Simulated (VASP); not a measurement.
# GaNi (Pm-3m) in VASP: notebook, part 2 of 8

VASP 6.6.1.

## Step 11: Equation of state, PBE, collinear spin, ferromagnetic start, 12.38 Å³/atom

Contents of INCAR:

```
PREC = Accurate
ENCUT = 460
EDIFF = 1E-6
ISMEAR = 1
SIGMA = 0.15
LREAL = F
LASPH = T
NELM = 100
ALGO = Normal
ISIF = 2
LWAVE = F
LCHARG = F
ISPIN = 2
MAGMOM = 0 1
LORBIT = 11
LMAXMIX = 4
GGA = PE
ADDGRID = F
```

Contents of KPOINTS:

```
regular mesh
0
Gamma
  2 2 2
```

Contents of POSCAR:

```
GaNi
1.0
    2.9145761159      0.0000000000      0.0000000000
    0.0000000000      2.9145761159      0.0000000000
    0.0000000000      0.0000000000      2.9145761159
Ga Ni
1 1
Direct
    0.0000000000      0.0000000000      0.0000000000
    0.5000000000      0.5000000000      0.5000000000
```

Command:

```console
$ cat potpaw_PBE.64/Ga/POTCAR potpaw_PBE.64/Ni/POTCAR > POTCAR
$ mpirun -np 1 vasp_std > vasp.out
```

Wall time 9.2 s (1 thread of AMD EPYC 7R43 (Zen 3), shared host); peak memory 0.09 GiB.

The run converged, but some of its settings lie outside the range that counts as converged, so its numbers aren't taken as properties of the crystal.

Results:

```
Free energy                                           : -9.5152 eV
Pressure                                              : -3.4 GPa
Band gap on the k mesh                                : none (metal or under the smearing width)
Net moment                                            : 0.25 μB per cell
Site moments                                          : Ga -0.00; Ni +0.25 μB
Valence electrons inside the program's atomic spheres : Ga 2.57; Ni 9.31
```

Caveat: the k mesh is coarse (spacing up to 1.08 Å⁻¹), so the values aren't converged.

## Step 12: Equation of state, PBE, collinear spin, ferromagnetic start, 11.66 Å³/atom

INCAR, as its differences from that of step 11:

```diff
@@ -1,3 +1,3 @@
 PREC = Accurate
-ENCUT = 460
+ENCUT = 520
 EDIFF = 1E-6
```

KPOINTS is that of step 11.

Contents of POSCAR:

```
GaNi
1.0
    2.8568464916      0.0000000000      0.0000000000
    0.0000000000      2.8568464916      0.0000000000
    0.0000000000      0.0000000000      2.8568464916
Ga Ni
1 1
Direct
    0.0000000000      0.0000000000      0.0000000000
    0.5000000000      0.5000000000      0.5000000000
```

Potentials or basis: VASP PAW PBE potentials, release 64 (Ga, Ni).

Command:

```console
$ cat potpaw_PBE.64/Ga/POTCAR potpaw_PBE.64/Ni/POTCAR > POTCAR
$ mpirun -np 1 vasp_std > vasp.out
```

Run time: 10 s. Hardware: 1 thread of AMD EPYC 7R43 (Zen 3), shared host; peak memory 0.11 GiB.

The run converged, but some of its settings lie outside the range that counts as converged, so its numbers aren't taken as properties of the crystal.

What came out:

```yaml
Free_energy: -9.4995 eV
Pressure: 7.7 GPa
Band_gap_on_the_k_mesh: none (metal or under the smearing width)
Net_moment: 0.25 μB per cell
Site_moments: Ga -0.00; Ni +0.25 μB
Valence_electrons_inside_the_program's_atomic_spheres: Ga 2.72; Ni 9.42
```

Caveat: the k mesh is coarse (spacing up to 1.10 Å⁻¹), so the values aren't converged.

## Step 13: Equation of state, PBE, collinear spin, ferromagnetic start, 12.38 Å³/atom

INCAR is that of step 12.

KPOINTS is that of step 12.

Contents of POSCAR:

```
GaNi
1.0
    2.9145761159      0.0000000000      0.0000000000
    0.0000000000      2.9145761159      0.0000000000
    0.0000000000      0.0000000000      2.9145761159
Ga Ni
1 1
Direct
    0.0000000000      0.0000000000      0.0000000000
    0.5000000000      0.5000000000      0.5000000000
```

Command:

```console
$ cat potpaw_PBE.64/Ga/POTCAR potpaw_PBE.64/Ni/POTCAR > POTCAR
$ mpirun -np 1 vasp_std > vasp.out
```

Wall time 12 s (1 thread of AMD EPYC 7R43 (Zen 3), shared host); peak memory 0.11 GiB.

These settings aren't checked as converged: the numbers below hold their error.

Results:

```
Free energy                                           : -9.5155 eV
Pressure                                              : -3.4 GPa
Band gap on the k mesh                                : none (metal or under the smearing width)
Net moment                                            : 0.25 μB per cell
Site moments                                          : Ga -0.00; Ni +0.25 μB
Valence electrons inside the program's atomic spheres : Ga 2.57; Ni 9.31
```

Caveat: the k mesh is coarse (spacing up to 1.08 Å⁻¹), so the values aren't converged.

## Step 14: Equation of state, PBE, collinear spin, ferromagnetic start, 11.66 Å³/atom

INCAR, as its differences from that of step 13:

```diff
@@ -1,3 +1,3 @@
 PREC = Accurate
-ENCUT = 520
+ENCUT = 280
 EDIFF = 1E-6
```

Contents of KPOINTS:

```
regular mesh
0
Gamma
  3 3 3
```

Contents of POSCAR:

```
GaNi
1.0
    2.8568464916      0.0000000000      0.0000000000
    0.0000000000      2.8568464916      0.0000000000
    0.0000000000      0.0000000000      2.8568464916
Ga Ni
1 1
Direct
    0.0000000000      0.0000000000      0.0000000000
    0.5000000000      0.5000000000      0.5000000000
```

Command:

```console
$ cat potpaw_PBE.64/Ga/POTCAR potpaw_PBE.64/Ni/POTCAR > POTCAR
$ mpirun -np 1 vasp_std > vasp.out
```

Run time: 7.6 s. Hardware: 1 thread of AMD EPYC 7R43 (Zen 3), shared host; peak memory 0.07 GiB.

These settings aren't checked as converged: the numbers below hold their error.

What came out:

| Property | Result |
| --- | --- |
| Free energy | -8.9678 eV |
| Band gap on the k mesh | none (metal or under the smearing width) |
| Net moment | 0.35 μB per cell |
| Site moments | Ga +0.08; Ni +0.26 μB |
| Valence electrons inside the program's atomic spheres | Ga 2.69; Ni 9.42 |

Caveat: the k mesh is coarse (spacing up to 0.73 Å⁻¹), so the values aren't converged; the cutoff is under 1.25 times the usual one of these potentials, so pressure, stress and relaxed cells hold a basis-set (Pulay) error.

## Step 15: Equation of state, PBE, collinear spin, ferromagnetic start, 12.38 Å³/atom

INCAR is that of step 14.

KPOINTS is that of step 14.

Contents of POSCAR:

```
GaNi
1.0
    2.9145761159      0.0000000000      0.0000000000
    0.0000000000      2.9145761159      0.0000000000
    0.0000000000      0.0000000000      2.9145761159
Ga Ni
1 1
Direct
    0.0000000000      0.0000000000      0.0000000000
    0.5000000000      0.5000000000      0.5000000000
```

Potentials or basis: VASP PAW PBE potentials, release 64 (Ga, Ni).

Command:

```console
$ cat potpaw_PBE.64/Ga/POTCAR potpaw_PBE.64/Ni/POTCAR > POTCAR
$ mpirun -np 1 vasp_std > vasp.out
```

It took 7.1 s on 1 thread of AMD EPYC 7R43 (Zen 3), shared host; peak memory 0.08 GiB.

These settings aren't checked as converged: the numbers below hold their error.

What came out:

```yaml
Free_energy: -9.0147 eV
Band_gap_on_the_k_mesh: none (metal or under the smearing width)
Net_moment: 0.35 μB per cell
Site_moments: Ga +0.07; Ni +0.26 μB
Valence_electrons_inside_the_program's_atomic_spheres: Ga 2.55; Ni 9.32
```

Caveat: the k mesh is coarse (spacing up to 0.72 Å⁻¹), so the values aren't converged; the cutoff is under 1.25 times the usual one of these potentials, so pressure, stress and relaxed cells hold a basis-set (Pulay) error.

## Step 16: Equation of state, PBE, collinear spin, ferromagnetic start, 11.66 Å³/atom

INCAR, as its differences from that of step 15:

```diff
@@ -1,3 +1,3 @@
 PREC = Accurate
-ENCUT = 280
+ENCUT = 650
 EDIFF = 1E-6
```

Contents of KPOINTS:

```
regular mesh
0
Gamma
  2 2 2
```

Contents of POSCAR:

```
GaNi
1.0
    2.8568464916      0.0000000000      0.0000000000
    0.0000000000      2.8568464916      0.0000000000
    0.0000000000      0.0000000000      2.8568464916
Ga Ni
1 1
Direct
    0.0000000000      0.0000000000      0.0000000000
    0.5000000000      0.5000000000      0.5000000000
```

Command:

```console
$ cat potpaw_PBE.64/Ga/POTCAR potpaw_PBE.64/Ni/POTCAR > POTCAR
$ mpirun -np 1 vasp_std > vasp.out
```

Run time: 12 s. Hardware: 1 thread of AMD EPYC 7R43 (Zen 3), shared host; peak memory 0.11 GiB.

The run converged, but some of its settings lie outside the range that counts as converged, so its numbers aren't taken as properties of the crystal.

Results:

```yaml
Free_energy: -9.4992 eV
Pressure: 7.7 GPa
Band_gap_on_the_k_mesh: none (metal or under the smearing width)
Net_moment: 0.25 μB per cell
Site_moments: Ga -0.00; Ni +0.25 μB
Valence_electrons_inside_the_program's_atomic_spheres: Ga 2.72; Ni 9.42
```

Caveat: the k mesh is coarse (spacing up to 1.10 Å⁻¹), so the values aren't converged.

## Step 17: Equation of state, PBE, collinear spin, ferromagnetic start, 12.38 Å³/atom

INCAR is that of step 16.

KPOINTS is that of step 16.

Contents of POSCAR:

```
GaNi
1.0
    2.9145761159      0.0000000000      0.0000000000
    0.0000000000      2.9145761159      0.0000000000
    0.0000000000      0.0000000000      2.9145761159
Ga Ni
1 1
Direct
    0.0000000000      0.0000000000      0.0000000000
    0.5000000000      0.5000000000      0.5000000000
```

Command:

```console
$ cat potpaw_PBE.64/Ga/POTCAR potpaw_PBE.64/Ni/POTCAR > POTCAR
$ mpirun -np 1 vasp_std > vasp.out
```

Wall time 11 s (1 thread of AMD EPYC 7R43 (Zen 3), shared host); peak memory 0.11 GiB.

These settings aren't checked as converged: the numbers below hold their error.

What came out:

| Item | Value |
| --- | --- |
| Free energy | -9.5152 eV |
| Pressure | -3.4 GPa |
| Band gap on the k mesh | none (metal or under the smearing width) |
| Net moment | 0.25 μB per cell |
| Site moments | Ga -0.00; Ni +0.25 μB |
| Valence electrons inside the program's atomic spheres | Ga 2.57; Ni 9.31 |

Caveat: the k mesh is coarse (spacing up to 1.08 Å⁻¹), so the values aren't converged.

## Step 18: Equation of state, PBE, collinear spin, ferromagnetic start, 11.66 Å³/atom

INCAR, as its differences from that of step 17:

```diff
@@ -1,3 +1,3 @@
 PREC = Accurate
-ENCUT = 650
+ENCUT = 340
 EDIFF = 1E-6
```

Contents of KPOINTS:

```
regular mesh
0
Gamma
  3 3 3
```

Contents of POSCAR:

```
GaNi
1.0
    2.8568464916      0.0000000000      0.0000000000
    0.0000000000      2.8568464916      0.0000000000
    0.0000000000      0.0000000000      2.8568464916
Ga Ni
1 1
Direct
    0.0000000000      0.0000000000      0.0000000000
    0.5000000000      0.5000000000      0.5000000000
```

Potentials or basis: VASP PAW PBE potentials, release 64 (Ga, Ni).

Command:

```console
$ cat potpaw_PBE.64/Ga/POTCAR potpaw_PBE.64/Ni/POTCAR > POTCAR
$ mpirun -np 1 vasp_std > vasp.out
```

Wall time 9.5 s (1 thread of AMD EPYC 7R43 (Zen 3), shared host); peak memory 0.08 GiB.

These settings aren't checked as converged: the numbers below hold their error.

Results:

```
Free energy                                           : -8.9703 eV
Pressure                                              : 10.7 GPa
Band gap on the k mesh                                : none (metal or under the smearing width)
Net moment                                            : 0.35 μB per cell
Site moments                                          : Ga +0.08; Ni +0.26 μB
Valence electrons inside the program's atomic spheres : Ga 2.69; Ni 9.42
```

Caveat: the k mesh is coarse (spacing up to 0.73 Å⁻¹), so the values aren't converged.

## Step 19: Equation of state, PBE, collinear spin, ferromagnetic start, 12.38 Å³/atom

INCAR is that of step 18.

KPOINTS is that of step 18.

Contents of POSCAR:

```
GaNi
1.0
    2.9145761159      0.0000000000      0.0000000000
    0.0000000000      2.9145761159      0.0000000000
    0.0000000000      0.0000000000      2.9145761159
Ga Ni
1 1
Direct
    0.0000000000      0.0000000000      0.0000000000
    0.5000000000      0.5000000000      0.5000000000
```

Command:

```console
$ cat potpaw_PBE.64/Ga/POTCAR potpaw_PBE.64/Ni/POTCAR > POTCAR
$ mpirun -np 1 vasp_std > vasp.out
```

It took 8.5 s on 1 thread of AMD EPYC 7R43 (Zen 3), shared host; peak memory 0.09 GiB.

These settings aren't checked as converged: the numbers below hold their error.

Results:

- Free energy: -9.0156 eV
- Pressure: -0.3 GPa
- Band gap on the k mesh: none (metal or under the smearing width)
- Net moment: 0.35 μB per cell
- Site moments: Ga +0.07; Ni +0.26 μB
- Valence electrons inside the program's atomic spheres: Ga 2.55; Ni 9.32

Caveat: the k mesh is coarse (spacing up to 0.72 Å⁻¹), so the values aren't converged.

## Step 20: Equation of state, PBE, collinear spin, ferromagnetic start, 11.66 Å³/atom

INCAR, as its differences from that of step 19:

```diff
@@ -1,3 +1,3 @@
 PREC = Accurate
-ENCUT = 340
+ENCUT = 400
 EDIFF = 1E-6
```

KPOINTS is that of step 19.

Contents of POSCAR:

```
GaNi
1.0
    2.8568464916      0.0000000000      0.0000000000
    0.0000000000      2.8568464916      0.0000000000
    0.0000000000      0.0000000000      2.8568464916
Ga Ni
1 1
Direct
    0.0000000000      0.0000000000      0.0000000000
    0.5000000000      0.5000000000      0.5000000000
```

Command:

```console
$ cat potpaw_PBE.64/Ga/POTCAR potpaw_PBE.64/Ni/POTCAR > POTCAR
$ mpirun -np 1 vasp_std > vasp.out
```

Run time: 8.7 s. Hardware: 1 thread of AMD EPYC 7R43 (Zen 3), shared host; peak memory 0.1 GiB.

The run converged, but some of its settings lie outside the range that counts as converged, so its numbers aren't taken as properties of the crystal.

Results:

* Free energy: -8.9643 eV
* Pressure: 10.7 GPa
* Band gap on the k mesh: none (metal or under the smearing width)
* Net moment: 0.35 μB per cell
* Site moments: Ga +0.08; Ni +0.26 μB
* Valence electrons inside the program's atomic spheres: Ga 2.69; Ni 9.43

Caveat: the k mesh is coarse (spacing up to 0.73 Å⁻¹), so the values aren't converged.

## Step 21: Equation of state, PBE, collinear spin, ferromagnetic start, 12.38 Å³/atom

INCAR is that of step 20.

KPOINTS is that of step 20.

Contents of POSCAR:

```
GaNi
1.0
    2.9145761159      0.0000000000      0.0000000000
    0.0000000000      2.9145761159      0.0000000000
    0.0000000000      0.0000000000      2.9145761159
Ga Ni
1 1
Direct
    0.0000000000      0.0000000000      0.0000000000
    0.5000000000      0.5000000000      0.5000000000
```

Potentials or basis: VASP PAW PBE potentials, release 64 (Ga, Ni).

Command:

```console
$ cat potpaw_PBE.64/Ga/POTCAR potpaw_PBE.64/Ni/POTCAR > POTCAR
$ mpirun -np 1 vasp_std > vasp.out
```

Run time: 8.1 s. Hardware: 1 thread of AMD EPYC 7R43 (Zen 3), shared host; peak memory 0.09 GiB.

The run converged, but some of its settings lie outside the range that counts as converged, so its numbers aren't taken as properties of the crystal.

Results:

| Item | Value |
| --- | --- |
| Free energy | -9.0101 eV |
| Pressure | -0.3 GPa |
| Band gap on the k mesh | none (metal or under the smearing width) |
| Net moment | 0.35 μB per cell |
| Site moments | Ga +0.07; Ni +0.26 μB |
| Valence electrons inside the program's atomic spheres | Ga 2.55; Ni 9.33 |

Caveat: the k mesh is coarse (spacing up to 0.72 Å⁻¹), so the values aren't converged.

## Step 22: Equation of state, PBE, collinear spin, ferromagnetic start, 11.66 Å³/atom

INCAR, as its differences from that of step 21:

```diff
@@ -1,3 +1,3 @@
 PREC = Accurate
-ENCUT = 400
+ENCUT = 460
 EDIFF = 1E-6
```

KPOINTS is that of step 21.

Contents of POSCAR:

```
GaNi
1.0
    2.8568464916      0.0000000000      0.0000000000
    0.0000000000      2.8568464916      0.0000000000
    0.0000000000      0.0000000000      2.8568464916
Ga Ni
1 1
Direct
    0.0000000000      0.0000000000      0.0000000000
    0.5000000000      0.5000000000      0.5000000000
```

Command:

```console
$ cat potpaw_PBE.64/Ga/POTCAR potpaw_PBE.64/Ni/POTCAR > POTCAR
$ mpirun -np 1 vasp_std > vasp.out
```

It took 9.3 s on 1 thread of AMD EPYC 7R43 (Zen 3), shared host; peak memory 0.09 GiB.

These settings aren't checked as converged: the numbers below hold their error.

What came out:

* Free energy: -8.9634 eV
* Pressure: 10.9 GPa
* Band gap on the k mesh: none (metal or under the smearing width)
* Net moment: 0.35 μB per cell
* Site moments: Ga +0.08; Ni +0.26 μB
* Valence electrons inside the program's atomic spheres: Ga 2.69; Ni 9.43

Caveat: the k mesh is coarse (spacing up to 0.73 Å⁻¹), so the values aren't converged.

## Step 23: Equation of state, PBE, collinear spin, ferromagnetic start, 12.38 Å³/atom

INCAR is that of step 22.

KPOINTS is that of step 22.

Contents of POSCAR:

```
GaNi
1.0
    2.9145761159      0.0000000000      0.0000000000
    0.0000000000      2.9145761159      0.0000000000
    0.0000000000      0.0000000000      2.9145761159
Ga Ni
1 1
Direct
    0.0000000000      0.0000000000      0.0000000000
    0.5000000000      0.5000000000      0.5000000000
```

Command:

```console
$ cat potpaw_PBE.64/Ga/POTCAR potpaw_PBE.64/Ni/POTCAR > POTCAR
$ mpirun -np 1 vasp_std > vasp.out
```

It took 13 s on 1 thread of AMD EPYC 7R43 (Zen 3), shared host; peak memory 0.09 GiB.

The run converged, but some of its settings lie outside the range that counts as converged, so its numbers aren't taken as properties of the crystal.

What came out:

- Free energy: -9.0094 eV
- Pressure: -0.1 GPa
- Band gap on the k mesh: none (metal or under the smearing width)
- Net moment: 0.35 μB per cell
- Site moments: Ga +0.07; Ni +0.26 μB
- Valence electrons inside the program's atomic spheres: Ga 2.55; Ni 9.33

Caveat: the k mesh is coarse (spacing up to 0.72 Å⁻¹), so the values aren't converged.

## Step 24: Equation of state, PBE, collinear spin, ferromagnetic start, 11.66 Å³/atom

INCAR, as its differences from that of step 23:

```diff
@@ -1,3 +1,3 @@
 PREC = Accurate
-ENCUT = 460
+ENCUT = 520
 EDIFF = 1E-6
```

KPOINTS is that of step 23.

Contents of POSCAR:

```
GaNi
1.0
    2.8568464916      0.0000000000      0.0000000000
    0.0000000000      2.8568464916      0.0000000000
    0.0000000000      0.0000000000      2.8568464916
Ga Ni
1 1
Direct
    0.0000000000      0.0000000000      0.0000000000
    0.5000000000      0.5000000000      0.5000000000
```

Potentials or basis: VASP PAW PBE potentials, release 64 (Ga, Ni).

Command:

```console
$ cat potpaw_PBE.64/Ga/POTCAR potpaw_PBE.64/Ni/POTCAR > POTCAR
$ mpirun -np 1 vasp_std > vasp.out
```

Wall time 11 s (1 thread of AMD EPYC 7R43 (Zen 3), shared host); peak memory 0.11 GiB.

These settings aren't checked as converged: the numbers below hold their error.

What came out:

* Free energy: -8.9636 eV
* Pressure: 11.0 GPa
* Band gap on the k mesh: none (metal or under the smearing width)
* Net moment: 0.35 μB per cell
* Site moments: Ga +0.08; Ni +0.26 μB
* Valence electrons inside the program's atomic spheres: Ga 2.69; Ni 9.43

Caveat: the k mesh is coarse (spacing up to 0.73 Å⁻¹), so the values aren't converged.

## Step 25: Equation of state, PBE, collinear spin, ferromagnetic start, 12.38 Å³/atom

INCAR is that of step 24.

KPOINTS is that of step 24.

Contents of POSCAR:

```
GaNi
1.0
    2.9145761159      0.0000000000      0.0000000000
    0.0000000000      2.9145761159      0.0000000000
    0.0000000000      0.0000000000      2.9145761159
Ga Ni
1 1
Direct
    0.0000000000      0.0000000000      0.0000000000
    0.5000000000      0.5000000000      0.5000000000
```

Command:

```console
$ cat potpaw_PBE.64/Ga/POTCAR potpaw_PBE.64/Ni/POTCAR > POTCAR
$ mpirun -np 1 vasp_std > vasp.out
```

Wall time 10 s (1 thread of AMD EPYC 7R43 (Zen 3), shared host); peak memory 0.11 GiB.

These settings aren't checked as converged: the numbers below hold their error.

What came out:

- Free energy: -9.0096 eV
- Pressure: -0.1 GPa
- Band gap on the k mesh: none (metal or under the smearing width)
- Net moment: 0.35 μB per cell
- Site moments: Ga +0.07; Ni +0.26 μB
- Valence electrons inside the program's atomic spheres: Ga 2.55; Ni 9.33

Caveat: the k mesh is coarse (spacing up to 0.72 Å⁻¹), so the values aren't converged.

## Step 26: Equation of state, PBE, collinear spin, ferromagnetic start, 11.66 Å³/atom

INCAR, as its differences from that of step 25:

```diff
@@ -1,3 +1,3 @@
 PREC = Accurate
-ENCUT = 520
+ENCUT = 650
 EDIFF = 1E-6
```

KPOINTS is that of step 25.

Contents of POSCAR:

```
GaNi
1.0
    2.8568464916      0.0000000000      0.0000000000
    0.0000000000      2.8568464916      0.0000000000
    0.0000000000      0.0000000000      2.8568464916
Ga Ni
1 1
Direct
    0.0000000000      0.0000000000      0.0000000000
    0.5000000000      0.5000000000      0.5000000000
```

Command:

```console
$ cat potpaw_PBE.64/Ga/POTCAR potpaw_PBE.64/Ni/POTCAR > POTCAR
$ mpirun -np 1 vasp_std > vasp.out
```

Run time: 11 s. Hardware: 1 thread of AMD EPYC 7R43 (Zen 3), shared host; peak memory 0.12 GiB.

These settings aren't checked as converged: the numbers below hold their error.

What came out:

```yaml
Free_energy: -8.9633 eV
Pressure: 10.9 GPa
Band_gap_on_the_k_mesh: none (metal or under the smearing width)
Net_moment: 0.35 μB per cell
Site_moments: Ga +0.08; Ni +0.26 μB
Valence_electrons_inside_the_program's_atomic_spheres: Ga 2.69; Ni 9.43
```

Caveat: the k mesh is coarse (spacing up to 0.73 Å⁻¹), so the values aren't converged.

## Step 27: Equation of state, PBE, collinear spin, ferromagnetic start, 12.38 Å³/atom

INCAR is that of step 26.

KPOINTS is that of step 26.

Contents of POSCAR:

```
GaNi
1.0
    2.9145761159      0.0000000000      0.0000000000
    0.0000000000      2.9145761159      0.0000000000
    0.0000000000      0.0000000000      2.9145761159
Ga Ni
1 1
Direct
    0.0000000000      0.0000000000      0.0000000000
    0.5000000000      0.5000000000      0.5000000000
```

Potentials or basis: VASP PAW PBE potentials, release 64 (Ga, Ni).

Command:

```console
$ cat potpaw_PBE.64/Ga/POTCAR potpaw_PBE.64/Ni/POTCAR > POTCAR
$ mpirun -np 1 vasp_std > vasp.out
```

It took 12 s on 1 thread of AMD EPYC 7R43 (Zen 3), shared host; peak memory 0.11 GiB.

These settings aren't checked as converged: the numbers below hold their error.

Results:

- Free energy: -9.0093 eV
- Pressure: -0.1 GPa
- Band gap on the k mesh: none (metal or under the smearing width)
- Net moment: 0.35 μB per cell
- Site moments: Ga +0.07; Ni +0.26 μB
- Valence electrons inside the program's atomic spheres: Ga 2.55; Ni 9.33

Caveat: the k mesh is coarse (spacing up to 0.72 Å⁻¹), so the values aren't converged.

(Continued in part 3 of 8.)
